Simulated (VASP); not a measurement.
# Mg15S16 (a cell with a defect) in VASP: electric field gradients with PBE

Aim: the electric field gradients of Mg15S16 (a cell with a defect) with PBE.

Everything below comes from runs of VASP 6.6.1. Logs are shortened: lines on timing, memory, paths and dates and some standing lists are left out, and cuts for length are marked.

## (1) The cell of the first run

The cell holds a defect, 31 atoms: a = 9.058 Å, b = 9.058 Å, c = 9.058 Å, α = 109.47°, β = 109.47°, γ = 109.47°.

## (2) Electric field gradients, PBE, collinear spin

The input, INCAR:

```
SYSTEM = Mg15S16
PREC = Accurate
ENCUT = 520
EDIFF = 1E-8
ISMEAR = -1
SIGMA = 0.01
LREAL = Auto
LASPH = .TRUE.
NELM = 150
ALGO = Normal
ISIF = 2
LWAVE = .FALSE.
LCHARG = .FALSE.
ISPIN = 2
MAGMOM = 0 0 0 0 0.01 0 0 0 0 0 0 0 0 0 0 0.06 0.05 0.05 0.06 0.03 0.09 0.03 0.09 0.06 0.06 0.05 0.05 0.03 0.05 0.03 0.05
LORBIT = 11
NUPDOWN = 1.0
GGA = PE
LEFG = .TRUE.
NELECT = 127.0
NBANDS = 88
```

The input, KPOINTS:

```
Automatic mesh
0
Gamma
  1 1 1
  0.25 0.25 0.25
```

The input, POSCAR:

```
Mg15S16
1.0
   -5.2297328418      5.2297328418      5.2297328418
    5.2297328418     -5.2297328418      5.2297328418
    5.2297328418      5.2297328418     -5.2297328418
Mg S
15 16
Direct
    0.0037006406      0.0081732209      0.0046740738
    0.0037387761      0.2547114896      0.7581679359
    0.0034881590      0.4991963704      0.4957116332
    0.0035994318      0.7456565318      0.2489756263
    0.2502178190      0.0003015249      0.7502741162
    0.2502553439      0.2538663153      0.4962779632
    0.2501357879      0.7463519244      0.0037746495
    0.4967981532     -0.0075083929      0.4956470182
    0.4968402231      0.2544804731      0.2510235426
    0.4967749715      0.5012440692      0.0046167774
    0.4968418081      0.7457576501      0.7422562227
    0.7502138942      0.0001184173      0.2499843809
    0.7576237784      0.2539430280      0.0038070530
    0.7502363379      0.5001883709      0.7501647730
    0.7427457166      0.7463806654      0.4962850631
    0.0020160648     -0.0000119297      0.5016928414
   -0.0107792069      0.2393245600      0.2501974936
   -0.0106841350      0.5002388008     -0.0107318763
    0.0019628538      0.7517082693      0.7499342760
    0.2500833603      0.0001492105      0.2498642084
    0.2502613278      0.2437210816     -0.0063320807
    0.2503854980      0.5000464306      0.7501540485
    0.2501914986      0.7564651909      0.5063710721
    0.4984840731      0.0001014280     -0.0017439694
    0.4985058966      0.2482034783      0.7498896221
    0.5111406907      0.5001153926      0.5109707903
    0.5111317257      0.7612858563      0.2502305802
    0.7504105273      0.0001269206      0.7501264330
    0.7503354405      0.2502075013      0.5001894386
    0.7500083446      0.5001030443      0.2499424648
    0.7501976020      0.7501508382      0.0001054715
```

Potentials or basis: VASP PAW PBE potentials, release 64 (Mg, S).

Started as:

```bash
cat potpaw_PBE.64/Mg/POTCAR potpaw_PBE.64/S/POTCAR > POTCAR
mpirun -np 1 vasp_std > vasp.out
```

OUTCAR:

```text
SYSTEM = Mg15S16
   PREC = Accurate
   ENCUT = 520
   EDIFF = 1E-8
   ISMEAR = -1
   LREAL = Auto
   LASPH = .TRUE.
   NELM = 150
   ISIF = 2
   ISPIN = 2
   LORBIT = 11
   NUPDOWN = 1.0
   GGA = PE
   NELECT = 127.0

 ion  position               nearest neighbor table
   1  0.004  0.008  0.005-  17 2.57  21 2.58  20 2.61  28 2.61  31 2.65  19 2.66   6 3.64  13 3.64
                             2 3.65   9 3.65
   2  0.004  0.255  0.758-  18 2.57  21 2.58  28 2.61  22 2.62  29 2.65  16 2.66   7 3.64  13 3.64
                            10 3.65   1 3.65
   3  0.003  0.499  0.496-  17 2.57  23 2.58  30 2.62  22 2.62  29 2.65  19 2.66  13 3.64   6 3.64
                             4 3.65  11 3.65
   4  0.004  0.746  0.249-  18 2.57  23 2.58  20 2.62  30 2.62  31 2.65  16 2.66  13 3.64   7 3.64
                             3 3.65   8 3.65
   5  0.250  0.000  0.750-  21 2.55  23 2.55  24 2.60  16 2.60  19 2.60  25 2.60
   6  0.250  0.254  0.496-  26 2.58  17 2.58  22 2.62  20 2.62  25 2.65  16 2.65   1 3.64   9 3.64
                            11 3.64   3 3.64
   7  0.250  0.746  0.004-  18 2.58  27 2.58  20 2.62  22 2.62  19 2.65  24 2.66   2 3.64   4 3.64
                            10 3.64   8 3.64
   8  0.497  0.992  0.496-  27 2.57  23 2.58  20 2.62  28 2.62  29 2.65  25 2.66   7 3.64  15 3.64
                             4 3.65  11 3.65
   9  0.497  0.254  0.251-  26 2.57  21 2.58  30 2.61  20 2.62  29 2.65  24 2.66   6 3.64  15 3.64
                             1 3.65  10 3.65
[... 12 lines left out ...]
  18  0.989  0.500  0.989-  14 2.50   4 2.57   2 2.57   7 2.58  13 2.58
  19  0.002  0.752  0.750-   5 2.60  14 2.63   7 2.65  15 2.65   3 2.66   1 2.66
  20  0.250  0.000  0.250-   1 2.61   9 2.62   7 2.62   6 2.62   4 2.62   8 2.62
  21  0.250  0.244  0.994-   5 2.55   2 2.58  10 2.58   1 2.58   9 2.58
  22  0.250  0.500  0.750-  10 2.61   6 2.62   2 2.62  11 2.62   7 2.62   3 2.62
  23  0.250  0.756  0.506-   5 2.55   4 2.58  11 2.58   3 2.58   8 2.58
  24  0.498  0.000  0.998-   5 2.60  12 2.63  13 2.65   7 2.66  11 2.66   9 2.66
  25  0.499  0.248  0.750-   5 2.60  14 2.63  13 2.65   6 2.65   8 2.66  10 2.66
  26  0.511  0.500  0.511-  14 2.50  11 2.57   9 2.57   6 2.58  15 2.58
  27  0.511  0.761  0.250-  12 2.50   8 2.57  10 2.57   7 2.58  15 2.58
  28  0.750  0.000  0.750-   1 2.61   2 2.61  15 2.62  11 2.62  13 2.62   8 2.62
  29  0.750  0.250  0.500-  14 2.62  12 2.62   3 2.65   8 2.65   2 2.65   9 2.65
  30  0.750  0.500  0.250-  10 2.61   9 2.61  15 2.61  13 2.62   4 2.62   3 2.62
  31  0.750  0.750  0.000-  12 2.61  14 2.61   4 2.65  11 2.65  10 2.65   1 2.65

  LATTYP: Found a body centered cubic cell.
 ALAT       =    10.4594656836

  Lattice vectors:

 A1 = (  -5.2297328418,   5.2297328418,   5.2297328418)
 A2 = (   5.2297328418,  -5.2297328418,   5.2297328418)
 A3 = (   5.2297328418,   5.2297328418,  -5.2297328418)

Analysis of symmetry for initial positions (statically):
=====================================================================
[... 414 lines left out ...]
      2.61674      5.23073     -2.61358        -0.003555     -0.000878      0.001217
      2.61429      2.57652      0.04102         0.001590     -0.024609      0.020536
[... 23 lines left out ...]
      0.00019      2.61407      5.23062        -0.001249      0.003836      0.001872
      0.00031      0.00080      7.84587        -0.001293     -0.000777      0.001139
 -----------------------------------------------------------------------------------
    total drift:                                0.001973      0.007827      0.007990

  FREE ENERGIE OF THE ION-ELECTRON SYSTEM (eV)
  ---------------------------------------------------
  free  energy   TOTEN  =      -125.2450212173 eV

  energy  without entropy=     -125.2327147471  energy(sigma->0) =     -125.23886798

 Electric field gradients (V/A^2)
---------------------------------------------------------------------
 ion       V_xx      V_yy      V_zz      V_xy      V_xz      V_yz
---------------------------------------------------------------------
   1      -0.348     0.728    -0.381     0.003     0.757     0.001
   2      -0.394    -0.451     0.845     0.758    -0.001    -0.002
   3      -0.658     1.073    -0.415     0.004    -0.724    -0.002
   4      -0.617    -0.377     0.993    -0.736     0.001     0.001
   5      -5.450     2.698     2.752    -0.013     0.001    -0.001
   6       0.953    -0.454    -0.499    -0.001    -0.001    -0.896
[... 23 lines left out ...]
  30       2.604    -1.275    -1.328     2.554     2.587     1.023
  31     -25.886    12.633    13.253     0.074    -0.016    -0.023
---------------------------------------------------------------------

 Electric field gradients after diagonalization (V/A^2)
 (convention: |V_zz| > |V_xx| > |V_yy|)
----------------------------------------------------------------------
 ion       V_xx      V_yy      V_zz     asymmetry (V_yy - V_xx)/ V_zz
----------------------------------------------------------------------
   1       0.728     0.393    -1.121       0.299
   2       0.845     0.336    -1.181       0.431
   3       1.073     0.198    -1.270       0.689
   4       0.993     0.249    -1.242       0.599
   5       2.752     2.698    -5.450       0.010
   6       0.953     0.420    -1.372       0.389
[... 23 lines left out ...]
  30      -2.751    -2.322     5.072       0.085
  31      13.253    12.632   -25.886       0.024
----------------------------------------------------------------------

           NMR quadrupolar parameters

 Cq : quadrupolar parameter    Cq=e*Q*V_zz/h
 eta: asymmetry parameters     (V_yy - V_xx)/ V_zz
 Q  : nuclear electric quadrupole moment in mb (millibarn)
----------------------------------------------------------------------
 ion       Cq(MHz)       eta       Q (mb)
----------------------------------------------------------------------
   1      -0.003       0.299       1.000
   2      -0.003       0.431       1.000
   3      -0.003       0.689       1.000
   4      -0.003       0.599       1.000
   5      -0.013       0.010       1.000
   6      -0.003       0.389       1.000
[... 23 lines left out ...]
  30       0.012       0.085       1.000
  31      -0.063       0.024       1.000
----------------------------------------------------------------------

 total charge

# of ion       s       p       d       tot
------------------------------------------
    1        0.135   0.126   0.039   0.299
    2        0.135   0.126   0.039   0.299
    3        0.135   0.126   0.039   0.299
    4        0.135   0.126   0.039   0.300
    5        0.143   0.138   0.044   0.325
    6        0.134   0.126   0.039   0.299
[... 23 lines left out ...]
   30        1.314   2.508   0.000   3.823
   31        1.316   2.494   0.000   3.810
--------------------------------------------------
tot         23.098  41.877   0.595  65.569

 magnetization (x)

# of ion       s       p       d       tot
------------------------------------------
    1       -0.000  -0.000   0.000  -0.000
    2       -0.000  -0.000   0.000  -0.000
    3       -0.000  -0.000   0.000  -0.000
    4       -0.000  -0.000   0.000  -0.000
    5       -0.001   0.004   0.000   0.003
    6       -0.000  -0.000   0.000  -0.000
[... 23 lines left out ...]
   30        0.000   0.020   0.000   0.020
   31        0.001   0.037   0.000   0.038
--------------------------------------------------
tot          0.011   0.627   0.003   0.641
```

OSZICAR:

```text
N       E                     dE             d eps       ncg     rms          rms(c)
DAV:   1     0.591911526879E+03    0.59191E+03   -0.49597E+04   352   0.120E+03
DAV:   2    -0.676983627946E+02   -0.65961E+03   -0.62163E+03   456   0.197E+02
[... 16 lines left out ...]
DAV:  19    -0.125245021428E+03   -0.23458E-06   -0.56639E-06   392   0.538E-03    0.137E-02
DAV:  20    -0.125245021549E+03   -0.12170E-06   -0.18636E-06   440   0.345E-03    0.572E-03
DAV:  21    -0.125245021347E+03    0.20271E-06   -0.29351E-07   416   0.171E-03    0.311E-03
DAV:  22    -0.125245021243E+03    0.10391E-06   -0.19375E-07   456   0.131E-03    0.173E-03
DAV:  23    -0.125245021225E+03    0.18093E-07   -0.90099E-08   408   0.708E-04    0.119E-03
DAV:  24    -0.125245021217E+03    0.73651E-08   -0.21680E-08   264   0.332E-04
   1 F= -.12524502E+03 E0= -.12523887E+03  d E =-.123065E-01  mag=     1.0000
```

Wall time 9.6 min (1 thread of Intel Xeon Platinum 8488C (Sapphire Rapids), shared host); peak memory 0.97 GiB.

Results:

```
Free energy                                           : -125.2450 eV
Largest force                                         : 0.105 eV/Å
Net moment                                            : 1.00 μB per cell
Site moments                                          : Mg -0.00, +0.00 (each value once); S +0.05, +0.04, +0.02, +0.07 (each value once) μB
Largest electric field gradient by atom               : Mg -1.1, -1.2, -1.3, -5.5, -1.4, -13.0 (each value once); S -28.6, -11.6, -11.9, -28.5, +5.1, +7.1, +9.3, -28.4, -11.2, -11.4, -26.1, -25.9 (each value once) V/Å²
Valence electrons inside the program's atomic spheres : Mg 0.30, 0.33 (each value once); S 3.81, 3.82, 3.80 (each value once)
```

Forces on the atoms (eV/Å):
```
Mg   0.030 -0.003  0.017
Mg   0.027  0.017  0.000
Mg  -0.035  0.004  0.017
Mg  -0.029  0.016  0.000
Mg  -0.004 -0.001  0.001
Mg   0.002 -0.025  0.021
Mg  -0.002  0.024 -0.021
Mg  -0.034  0.004 -0.018
Mg   0.034 -0.019  0.000
Mg   0.032 -0.001 -0.018
Mg  -0.033 -0.016  0.000
Mg   0.003  0.002 -0.001
Mg  -0.004  0.025  0.022
Mg  -0.001  0.001  0.001
Mg   0.002 -0.024 -0.023
S    0.005 -0.038  0.000
S   -0.001  0.000  0.105
S   -0.004  0.105 -0.002
S    0.005 -0.001 -0.035
S    0.000  0.004  0.001
S    0.007 -0.001 -0.001
S    0.003 -0.005  0.000
S   -0.003  0.001 -0.001
S    0.000  0.037 -0.001
S    0.007 -0.001  0.035
S    0.000 -0.105  0.000
S   -0.006  0.000 -0.103
S    0.003 -0.003 -0.001
S   -0.001 -0.001  0.001
S   -0.001  0.004  0.002
S   -0.001 -0.001  0.001
```

Electric field gradients, principal values (V/Å²):
```tsv
atom	least	middle	greatest (by size)
1 Mg	0.393	0.728	-1.121
2 Mg	0.336	0.845	-1.181
3 Mg	0.198	1.073	-1.270
4 Mg	0.249	0.993	-1.242
5 Mg	2.698	2.752	-5.450
6 Mg	0.420	0.953	-1.372
7 Mg	0.392	1.005	-1.397
8 Mg	0.211	1.070	-1.280
9 Mg	0.321	0.844	-1.165
10 Mg	0.394	0.719	-1.113
11 Mg	0.272	0.918	-1.190
12 Mg	5.472	7.566	-13.039
13 Mg	0.377	1.023	-1.399
14 Mg	5.462	7.521	-12.983
15 Mg	0.426	0.930	-1.356
16 S	5.826	22.784	-28.611
17 S	5.236	6.345	-11.582
18 S	5.379	6.517	-11.896
19 S	5.894	22.580	-28.474
20 S	-2.312	-2.741	5.053
21 S	-3.531	-3.583	7.114
22 S	-2.405	-2.733	5.138
23 S	-4.620	-4.639	9.258
24 S	6.011	22.385	-28.396
25 S	5.901	22.566	-28.467
26 S	5.085	6.144	-11.229
27 S	5.169	6.281	-11.450
28 S	-2.389	-2.751	5.140
29 S	12.743	13.330	-26.073
30 S	-2.322	-2.751	5.072
31 S	12.632	13.253	-25.886
```

Caveat: the k points lie up to 0.85 Å⁻¹ apart, too coarse for converged energies, forces and pressures; the cell carries a net charge on a neutralising background, which shifts energy and pressure; without QUAD_EFG the Cq values of the log hold for a quadrupole moment of 1 mb, not for the nuclei; the total moment is fixed, so each spin has its own Fermi level and the state may be an excited one.
